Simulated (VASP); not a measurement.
# PW (Pnma) in VASP: notebook

PW is run at these levels: PBEsol; tasks: single point.

Everything below comes from runs of VASP 6.6.1. Logs are shortened: lines on timing, memory, paths and dates and some standing lists are left out, and cuts for length are marked.

### 1 The cell of the first run

Symmetry: Pnma, No. 62, orthorhombic system. Conventional cell: a = 5.669 Å, b = 3.211 Å, c = 6.167 Å, α = 90.00°, β = 90.00°, γ = 90.00°. P (site symmetry m) has 6 W at 2.34 to 2.97 Å and 6 P at 3.15 to 3.26 Å within 3.3 Å. Within 3.3 Å of W (site symmetry m) lie 6 P at 2.34 to 2.97 Å and 6 W at 2.69 to 3.21 Å.

### 2 Single point, PBEsol

File INCAR:

```
SYSTEM = PW
PREC = Accurate
ENCUT = 520
EDIFF = 1E-6
ISMEAR = -1
SIGMA = 0.1
LREAL = .False.
LASPH = .True.
NELM = 80
ALGO = Normal
ISIF = 2
LWAVE = .False.
LCHARG = .False.
GGA = PS
NBANDS = 48
```

File KPOINTS:

```
Automatic mesh
0
Gamma
  5 8 5
  0 0 0
```

File POSCAR:

```
PW
1.0
    5.6689557117      0.0000000000      0.0000000000
    0.0000000000      3.2107886295      0.0000000000
    0.0000000000      0.0000000000      6.1667370249
P W
4 4
Direct
    0.8000000000      0.7500000000      0.6200000000
    0.2000000000      0.2500000000      0.3800000000
    0.7000000000      0.2500000000      0.1200000000
    0.3000000000      0.7500000000      0.8800000000
    0.0000000000      0.7500000000      0.1750000000
    0.0000000000      0.2500000000      0.8250000000
    0.5000000000      0.2500000000      0.6750000000
    0.5000000000      0.7500000000      0.3250000000
```

Potentials or basis: VASP PAW PBE potentials, release 64 (P, W_sv).

Launch:

```bash
$ cat potpaw_PBE.64/P/POTCAR potpaw_PBE.64/W_sv/POTCAR > POTCAR
$ mpirun -np 1 vasp_std > vasp.out
```

OUTCAR:

```text
SYSTEM = PW
   PREC = Accurate
   ENCUT = 520
   EDIFF = 1E-6
   ISMEAR = -1
   LREAL = .False.
   LASPH = .True.
   NELM = 80
   ISIF = 2
   GGA = PS

 ion  position               nearest neighbor table
   1  0.800  0.750  0.620-   6 2.34   6 2.34   7 2.36   7 2.36   8 2.49   5 2.97
   2  0.200  0.250  0.380-   5 2.34   5 2.34   8 2.36   8 2.36   7 2.49   6 2.97
   3  0.700  0.250  0.120-   8 2.34   8 2.34   5 2.36   5 2.36   6 2.49   7 2.97
   4  0.300  0.750  0.880-   7 2.34   7 2.34   6 2.36   6 2.36   5 2.49   8 2.97
   5  0.000  0.750  0.175-   2 2.34   2 2.34   3 2.36   3 2.36   4 2.49   6 2.69   6 2.69   1 2.97
                             8 2.98   8 2.98
   6  0.000  0.250  0.825-   1 2.34   1 2.34   4 2.36   4 2.36   3 2.49   5 2.69   5 2.69   2 2.97
                             7 2.98   7 2.98
   7  0.500  0.250  0.675-   4 2.34   4 2.34   1 2.36   1 2.36   2 2.49   8 2.69   8 2.69   3 2.97
                             6 2.98   6 2.98
   8  0.500  0.750  0.325-   3 2.34   3 2.34   2 2.36   2 2.36   1 2.49   7 2.69   7 2.69   4 2.97
                             5 2.98   5 2.98

  LATTYP: Found a simple orthorhombic cell.
 ALAT       =     3.2107886295
 B/A-ratio  =     1.7655960469
 C/A-ratio  =     1.9206300185

  Lattice vectors:

 A1 = (   0.0000000000,  -3.2107886295,   0.0000000000)
 A2 = (   5.6689557117,   0.0000000000,   0.0000000000)
 A3 = (   0.0000000000,   0.0000000000,   6.1667370249)

Analysis of symmetry for initial positions (statically):
=====================================================================
 Subroutine PRICEL returns:
 Original cell was already a primitive cell.

 Routine SETGRP: Setting up the symmetry group for a
 simple orthorhombic supercell.

 Subroutine GETGRP returns: Found  8 space group operations
 (whereof  2 operations were pure point group operations)
 out of a pool of  8 trial point group operations.

The static configuration has the point symmetry S_2 .
 The point group associated with its full space group is D_2h.

Analysis of symmetry for dynamics (positions and initial velocities):
=====================================================================
 Subroutine PRICEL returns:
 Original cell was already a primitive cell.

 Routine SETGRP: Setting up the symmetry group for a
 simple orthorhombic supercell.

 Subroutine GETGRP returns: Found  8 space group operations
 (whereof  2 operations were pure point group operations)
 out of a pool of  8 trial point group operations.

The dynamic configuration has the point symmetry S_2 .
 The point group associated with its full space group is D_2h.

 Subroutine INISYM returns: Found  8 space group operations
 (whereof  2 operations are pure point group operations),
 and found     1 'primitive' translations

----------------------------------------------------------------------------------------

                                     Primitive cell

  volume of cell :     112.2458

  direct lattice vectors                    reciprocal lattice vectors
     5.668955712  0.000000000  0.000000000     0.176399332  0.000000000  0.000000000
     0.000000000  3.210788630  0.000000000     0.000000000  0.311449963  0.000000000
     0.000000000  0.000000000  6.166737025     0.000000000  0.000000000  0.162160312

  length of vectors
     5.668955712  3.210788630  6.166737025     0.176399332  0.311449963  0.162160312

  position of ions in fractional coordinates (direct lattice)
     0.800000000  0.750000000  0.620000000
     0.200000000  0.250000000  0.380000000
     0.700000000  0.250000000  0.120000000
     0.300000000  0.750000000  0.880000000
     0.000000000  0.750000000  0.175000000
     0.000000000  0.250000000  0.825000000
     0.500000000  0.250000000  0.675000000
     0.500000000  0.750000000  0.325000000

  ion indices of the primitive-cell ions
   primitive index   ion index
                 1           1
                 2           2
                 3           3
                 4           4
                 5           5
                 6           6
                 7           7
                 8           8

----------------------------------------------------------------------------------------

 KPOINTS: Automatic mesh

Automatic generation of k-mesh.
 Grid dimensions read from file:
 generate k-points for:    5    8    5

 Generating k-lattice:

  Cartesian coordinates                     Fractional coordinates (reciprocal lattice)
     0.035279866  0.000000000  0.000000000     0.200000000  0.000000000  0.000000000
     0.000000000  0.038931245  0.000000000     0.000000000  0.125000000  0.000000000
     0.000000000  0.000000000  0.032432062     0.000000000  0.000000000  0.200000000

  Length of vectors
     0.035279866  0.038931245  0.032432062

  Shift w.r.t. Gamma in fractional coordinates (k-lattice)
     0.000000000  0.000000000  0.000000000

 Subroutine IBZKPT returns following result:
 ===========================================

 Found     45 irreducible k-points:

 Following reciprocal coordinates:
            Coordinates               Weight
  0.000000  0.000000  0.000000      1.000000
  0.200000  0.000000  0.000000      2.000000
  0.400000  0.000000  0.000000      2.000000
  0.000000  0.125000  0.000000      2.000000
  0.200000  0.125000  0.000000      4.000000
  0.400000  0.125000  0.000000      4.000000
[... 16 lines left out ...]
  0.200000  0.250000  0.200000      8.000000
  0.400000  0.250000  0.200000      8.000000
 [... further k-points ...]
   k-points           NKPTS =     45   k-points in BZ     NKDIM =     45   number of bands    NBANDS=     48
   number of dos      NEDOS =    301   number of ions     NIONS =      8
   total plane-waves  NPLWV =  48384
   dimension x,y,z NGX =    42 NGY =   24 NGZ =   48
   dimension x,y,z NGXF=    84 NGYF=   48 NGZF=   96
   ions per type =               4   4
   NGX,Y,Z   is equivalent  to a cutoff of  12.32, 12.43, 12.94 a.u.
   NGXF,Y,Z  is equivalent  to a cutoff of  24.63, 24.85, 25.88 a.u.
 SYSTEM =  PW
   PREC   = accura    normal or accurate (medium, high low for compatibility)
   ISTART =      0    job   : 0-new  1-cont  2-samecut
   ICHARG =      2    charge: 1-file 2-atom 10-const
   ISPIN  =      1    spin polarized calculation?
   LNONCOLLINEAR =      F non collinear calculations
   LSORBIT =      F    spin-orbit coupling
   LASPH  =      T    aspherical Exc in radial PAW
   ENCUT  =  520.0 eV  38.22 Ry    6.18 a.u.  10.54  5.97 11.47*2*pi/ulx,y,z
   NELM   =     80;   NELMIN=  2; NELMDL= -5     # of ELM steps
   EDIFF  = 0.1E-05   stopping-criterion for ELM
   LREAL  =      F    real-space projection
   EDIFFG = 0.1E-04   stopping-criterion for IOM
   NSW    =      0    number of steps for IOM
   IBRION =     -1    ionic relax: 0-MD 1-quasi-New 2-CG
   NFREE  =      0    steps in history (QN), initial steepest desc. (CG)
   ISIF   =      2    stress and relaxation
   ISYM   =      2    0-nonsym 1-usesym 2-fastsym
   POTIM  = 0.5000    time-step for ionic-motion
   TEBEG  =    0.0;   TEEND  =   0.0 temperature during run
   PSTRESS=    0.0 pullay stress
   NELECT =      76.0000    total number of electrons
   NUPDOWN=      -1.0000    fix difference up-down
   EMIN   =  10.00;   EMAX   =-10.00  energy-range for DOS
   EFERMI =   0.00;   METHOD = LEGACY
   ISMEAR =    -1;   SIGMA  =   0.10  broadening in eV -4-tet -1-fermi 0-gaus
   EFERMI_NEDOS =   21; number of points for ismear=-14 and -15
   IALGO  =     38    algorithm
   IMIX   =      4    mixing-type and parameters
     AMIX     =   0.40;   BMIX     =  1.00
     AMIX_MAG =   1.60;   BMIX_MAG =  1.00
  volume/ion in A,a.u.               =      14.03        94.68
  Fermi-wavevector in a.u.,A,eV,Ry     =   1.437549  2.716574 28.117077  2.066547
  Thomas-Fermi vector in A             =   2.556614
   LORBIT       =      0    0 simple, 1 ext, 2 COOP (PROOUT), +10 PAW based schemes
   GGA     = PS    functional components
   LHFCALC =     F    Hartree Fock is set to
   AEXX    =    0.0000 exact exchange contribution
   IVDW    =     0    specifies the selected vdW correction
   LEPSILON=     F    determine dielectric tensor
   LRPA    =     F    only Hartree local field effects (RPA)
 non-spin polarized calculation
  energy-cutoff  :      520.00
  volume of cell :      112.25
 maximum number of plane-waves:      3056
 NGX is ok and might be reduce to    42
   NGX = 21   NGY = 11   NGZ = 23

 number of electron      75.9999989 magnetization

 Free energy of the ion-electron system (eV)
  ---------------------------------------------------
  ext. energy  EPLUGINS =         0.00000000
  ---------------------------------------------------
  free energy    TOTEN  =       -79.10919523 eV

  energy without entropy =      -78.97653258  energy(sigma->0) =      -79.04286391

 E-fermi :  11.7179     XC(G=0): -12.9405

 val. band max:       11.7122131562   @ k =   0.2000   0.1250   0.2000
 cond. band min:      11.7186107896   @ k =   0.0000   0.0000   0.4000
 fundamental gap:      0.0063976334
 Fermi energy:        11.7179304352

 k-point     1 :       0.0000    0.0000    0.0000
  band No.  band energies     occupation
      1     -62.4719      2.00000
      2     -62.4501      2.00000
      3     -62.3952      2.00000
      4     -62.3733      2.00000
      5     -27.1653      2.00000
      6     -27.1499      2.00000
[... 40 lines left out ...]
     47      15.0063      0.00000
     48      15.3115      0.00000

 k-point     2 :       0.2000    0.0000    0.0000
  band No.  band energies     occupation
      1     -62.4699      2.00000
      2     -62.4521      2.00000
      3     -62.3931      2.00000
      4     -62.3754      2.00000
      5     -27.1652      2.00000
      6     -27.1001      2.00000
[... 1114 lines left out ...]
 k-point    24 :       0.4000    0.2500    0.2000
  band No.  band energies     occupation
      1     -62.4484      2.00000
      2     -62.4430      2.00000
      3     -62.3940      2.00000
      4     -62.3886      2.00000
      5     -27.1255      2.00000
      6     -27.1095      2.00000
[... 40 lines left out ...]
     47      15.5845      0.00000
     48      16.0590      0.00000

 [... further k-points ...]

------------------------ aborting loop because EDIFF is reached ----------------------------------------

  FORCE on cell =-STRESS in cart. coord.  units (eV):
  Direction    XX          YY          ZZ          XY          YZ          ZX
  --------------------------------------------------------------------------------------
  -------------------------------------------------------------------------------------
  Total       15.0565379     21.4044801     14.8471812      0.0000000      0.0000000      0.0000000
  in kB      214.9143901    305.5238074    211.9260685      0.0000000      0.0000000      0.0000000
  external PRESSURE =     244.1214220 kB  Pullay stress =       0.0000000 kB

 VOLUME and BASIS-vectors are now :
 -----------------------------------------------------------------------------
  energy-cutoff  :      520.00
  volume of cell :      112.25
      direct lattice vectors                 reciprocal lattice vectors
     5.668955712  0.000000000  0.000000000     0.176399332  0.000000000  0.000000000
     0.000000000  3.210788630  0.000000000     0.000000000  0.311449963  0.000000000
     0.000000000  0.000000000  6.166737025     0.000000000  0.000000000  0.162160312

 POSITION                                       TOTAL-FORCE (eV/Angst)
 -----------------------------------------------------------------------------------
      4.53516      2.40809      3.82338        -0.034634     -0.000000     -3.147980
      1.13379      0.80270      2.34336         0.034634     -0.000000      3.147980
      3.96827      0.80270      0.74001         0.034634     -0.000000     -3.147980
      1.70069      2.40809      5.42673        -0.034634      0.000000      3.147980
      0.00000      2.40809      1.07918        -0.213162     -0.000000      0.773239
      0.00000      0.80270      5.08756         0.213162      0.000000     -0.773239
      2.83448      0.80270      4.16255         0.213162      0.000000      0.773239
      2.83448      2.40809      2.00419        -0.213162     -0.000000     -0.773239
 -----------------------------------------------------------------------------------
    total drift:                                0.000000      0.000000     -0.000000

  FREE ENERGIE OF THE ION-ELECTRON SYSTEM (eV)
  ---------------------------------------------------
  free  energy   TOTEN  =       -79.1091952327 eV

  energy  without entropy=      -78.9765325836  energy(sigma->0) =      -79.04286391
```

It took 75 s on 1 thread of Intel Xeon 6975P-C (Granite Rapids), shared host; peak memory 0.32 GiB.

What came out:

- Free energy: -79.1092 eV
- Pressure: 24.4 GPa
- Largest force: 3.148 eV/Å
- Band gap on the k mesh: zero (bands 38 and 39 overlap by 1.39 eV)

Forces in eV/Å, atoms in the order of the input:
```
P   -0.035  0.000 -3.148
P    0.035  0.000  3.148
P    0.035  0.000 -3.148
P   -0.035  0.000  3.148
W   -0.213  0.000  0.773
W    0.213  0.000 -0.773
W    0.213  0.000  0.773
W   -0.213  0.000 -0.773
```

Stress tensor (GPa, compression positive):
```
21.49  0.00  0.00
 0.00 30.55  0.00
 0.00  0.00 21.19
```

Levels at points of the mesh, in eV from the Fermi level:
```csv
k point,band 35,band 36,band 37,band 38,band 39,band 40,band 41,band 42
"(0.00, 0.00, 0.00)",-1.67,-1.53,-0.96,-0.75,-0.62,-0.40,0.94,1.30
"(0.00, 0.50, 0.00)",-2.04,-2.04,-0.52,-0.52,-0.45,-0.45,1.60,1.60
```

Caveat: the cell stands under pressure; the PAW data sets were made with another functional, which shifts forces and pressure a little; spin-orbit coupling is left out, which moves the levels of the heavy elements.

### 3 Single point, PBEsol

This run uses another cell than the first one, of 14.39 Å³/atom.

File INCAR:

```
SYSTEM = PW
ALGO     = Normal         ! electronic algorithm
EDIFF    = 1E-6           ! SCF threshold, eV
ENCUT    = 520            ! plane-wave cutoff, eV
GGA      = PS             ! functional
ISIF     = 2              ! what is computed and relaxed
ISMEAR   = -1             ! smearing method
LASPH    = .TRUE.         ! aspherical terms in the spheres
LCHARG   = .TRUE.         ! write CHGCAR
LELF     = .TRUE.         ! ELF
LREAL    = .FALSE.        ! projectors in reciprocal space
LVHAR    = .TRUE.       
LWAVE    = .FALSE.        ! write WAVECAR
NBANDS   = 48             ! bands
NELM     = 60             ! most SCF steps
PREC     = Accurate       ! precision mode
SIGMA    = 0.1            ! smearing width, eV
```

File KPOINTS:

```
k-points
0
G
  5 8 5
  0 0 0
```

Changes to POSCAR since step 2:

```diff
@@ -2,5 +2,5 @@
 1.0
-    5.6689557117      0.0000000000      0.0000000000
-    0.0000000000      3.2107886295      0.0000000000
-    0.0000000000      0.0000000000      6.1667370249
+    5.7170000000      0.0000000000      0.0000000000
+    0.0000000000      3.2380000000      0.0000000000
+    0.0000000000      0.0000000000      6.2190000000
 P W
```

Potentials or basis: VASP PAW PBE potentials, release 64 (P, W_sv).

Launch:

```bash
$ cat potpaw_PBE.64/P/POTCAR potpaw_PBE.64/W_sv/POTCAR > POTCAR
$ mpirun -np 1 vasp_std > vasp.out
```

It took 77 s on 1 thread of Intel Xeon 6975P-C (Granite Rapids), shared host; peak memory 0.34 GiB.

Results (log left out):

```
Free energy            : -79.4750 eV
Pressure               : 16.3 GPa
Largest force          : 2.901 eV/Å
Band gap on the k mesh : zero (bands 38 and 39 overlap by 1.36 eV)
```

Forces on the atoms (eV/Å):
```
P   -0.197  0.000 -2.894
P    0.197  0.000  2.894
P    0.197  0.000 -2.894
P   -0.197  0.000  2.894
W   -0.189  0.000  0.597
W    0.189  0.000 -0.597
W    0.189  0.000  0.597
W   -0.189  0.000 -0.597
```

Stress tensor (GPa, compression positive):
```
13.31  0.00  0.00
 0.00 21.59  0.00
 0.00  0.00 14.05
```

Levels at points of the mesh, in eV from the Fermi level:
| k point | band 36 | band 37 | band 38 | band 39 | band 40 | band 41 |
| --- | --- | --- | --- | --- | --- | --- |
| (0.00, 0.00, 0.00) | -1.51 | -0.98 | -0.73 | -0.62 | -0.37 | 0.89 |
| (0.00, 0.50, 0.00) | -1.98 | -0.50 | -0.50 | -0.42 | -0.42 | 1.53 |

Caveat: the cell stands under pressure; the PAW data sets were made with another functional, which shifts forces and pressure a little; spin-orbit coupling is left out, which moves the levels of the heavy elements.

### 4 Single point, PBEsol

This run uses another cell than the first one, of 14.75 Å³/atom.

File INCAR:

```
SYSTEM = PW
PREC     = Accurate       ! precision mode
ENCUT    = 520            ! plane-wave cutoff, eV
EDIFF    = 1E-7           ! SCF threshold, eV
ISMEAR   = -1             ! smearing method
SIGMA    = 0.1            ! smearing width, eV
LREAL    = .FALSE.        ! projectors in reciprocal space
LASPH    = .TRUE.         ! aspherical terms in the spheres
NELM     = 100            ! most SCF steps
ALGO     = Normal         ! electronic algorithm
ISIF     = 2              ! what is computed and relaxed
LWAVE    = .FALSE.        ! write WAVECAR
LCHARG   = .FALSE.        ! write CHGCAR
GGA      = PS             ! functional
NBANDS   = 48             ! bands
```

File KPOINTS:

```
regular mesh
0
G
  5 8 5
  0 0 0
```

Changes to POSCAR since step 3:

```diff
@@ -2,5 +2,5 @@
 1.0
-    5.7170000000      0.0000000000      0.0000000000
-    0.0000000000      3.2380000000      0.0000000000
-    0.0000000000      0.0000000000      6.2190000000
+    5.7642500766      0.0000000000      0.0000000000
+    0.0000000000      3.2647615442      0.0000000000
+    0.0000000000      0.0000000000      6.2703990251
 P W
```

Launch:

```bash
$ cat potpaw_PBE.64/P/POTCAR potpaw_PBE.64/W_sv/POTCAR > POTCAR
$ mpirun -np 1 vasp_std > vasp.out
```

Run time: 80 s. Hardware: 1 thread of Intel Xeon 6975P-C (Granite Rapids), shared host; peak memory 0.34 GiB.

It converged, with:

```yaml
Free_energy: -79.7041 eV
Pressure: 9.2 GPa
Largest_force: 2.680 eV/Å
Band_gap_on_the_k_mesh: zero (bands 38 and 39 overlap by 1.33 eV)
```

Forces in eV/Å, atoms in the order of the input:
```
P   -0.344  0.000 -2.657
P    0.344  0.000  2.657
P    0.344  0.000 -2.657
P   -0.344  0.000  2.657
W   -0.168  0.000  0.435
W    0.168  0.000 -0.435
W    0.168  0.000  0.435
W   -0.168  0.000 -0.435
```

Stress tensor (GPa, compression positive):
```
 6.12  0.00  0.00
 0.00 13.68  0.00
 0.00  0.00  7.77
```

Levels at points of the mesh, in eV from the Fermi level:
```
           k point  band 34  band 35  band 36  band 37  band 38  band 39  band 40  band 41  band 42  band 43
(0.00, 0.00, 0.00)    -1.65    -1.55    -1.50    -1.00    -0.70    -0.61    -0.35     0.85     1.19     1.22
(0.00, 0.50, 0.00)    -2.53    -1.93    -1.93    -0.49    -0.49    -0.40    -0.40     1.46     1.46     2.09
```

Caveat: the cell stands under pressure; the PAW data sets were made with another functional, which shifts forces and pressure a little; spin-orbit coupling is left out, which moves the levels of the heavy elements.

### 5 The runs side by side

| cell | gap on the mesh (eV) | pressure (GPa) | largest force (eV/Å) |
| --- | --- | --- | --- |
| a = 5.669, b = 3.211, c = 6.167 Å, 8 atoms | none | 24.4 | 3.15 |
| a = 5.717, b = 3.238, c = 6.219 Å, 8 atoms | none | 16.3 | 2.90 |
| a = 5.764, b = 3.265, c = 6.270 Å, 8 atoms | none | 9.2 | 2.68 |

Alike in all rows: task single point; level PBEsol; potentials or basis VASP PAW PBE potentials, release 64 (P, W_sv); no spin polarisation; k mesh 5 × 8 × 5; cutoff (eV) 520; smearing fermi-dirac 0.1 eV.

Caveats: the cell stands under pressure; the PAW data sets were made with another functional, which shifts forces and pressure a little; spin-orbit coupling is left out, which moves the levels of the heavy elements.

Total energies depend on the potentials used, so only differences within one code and one set of settings carry meaning.
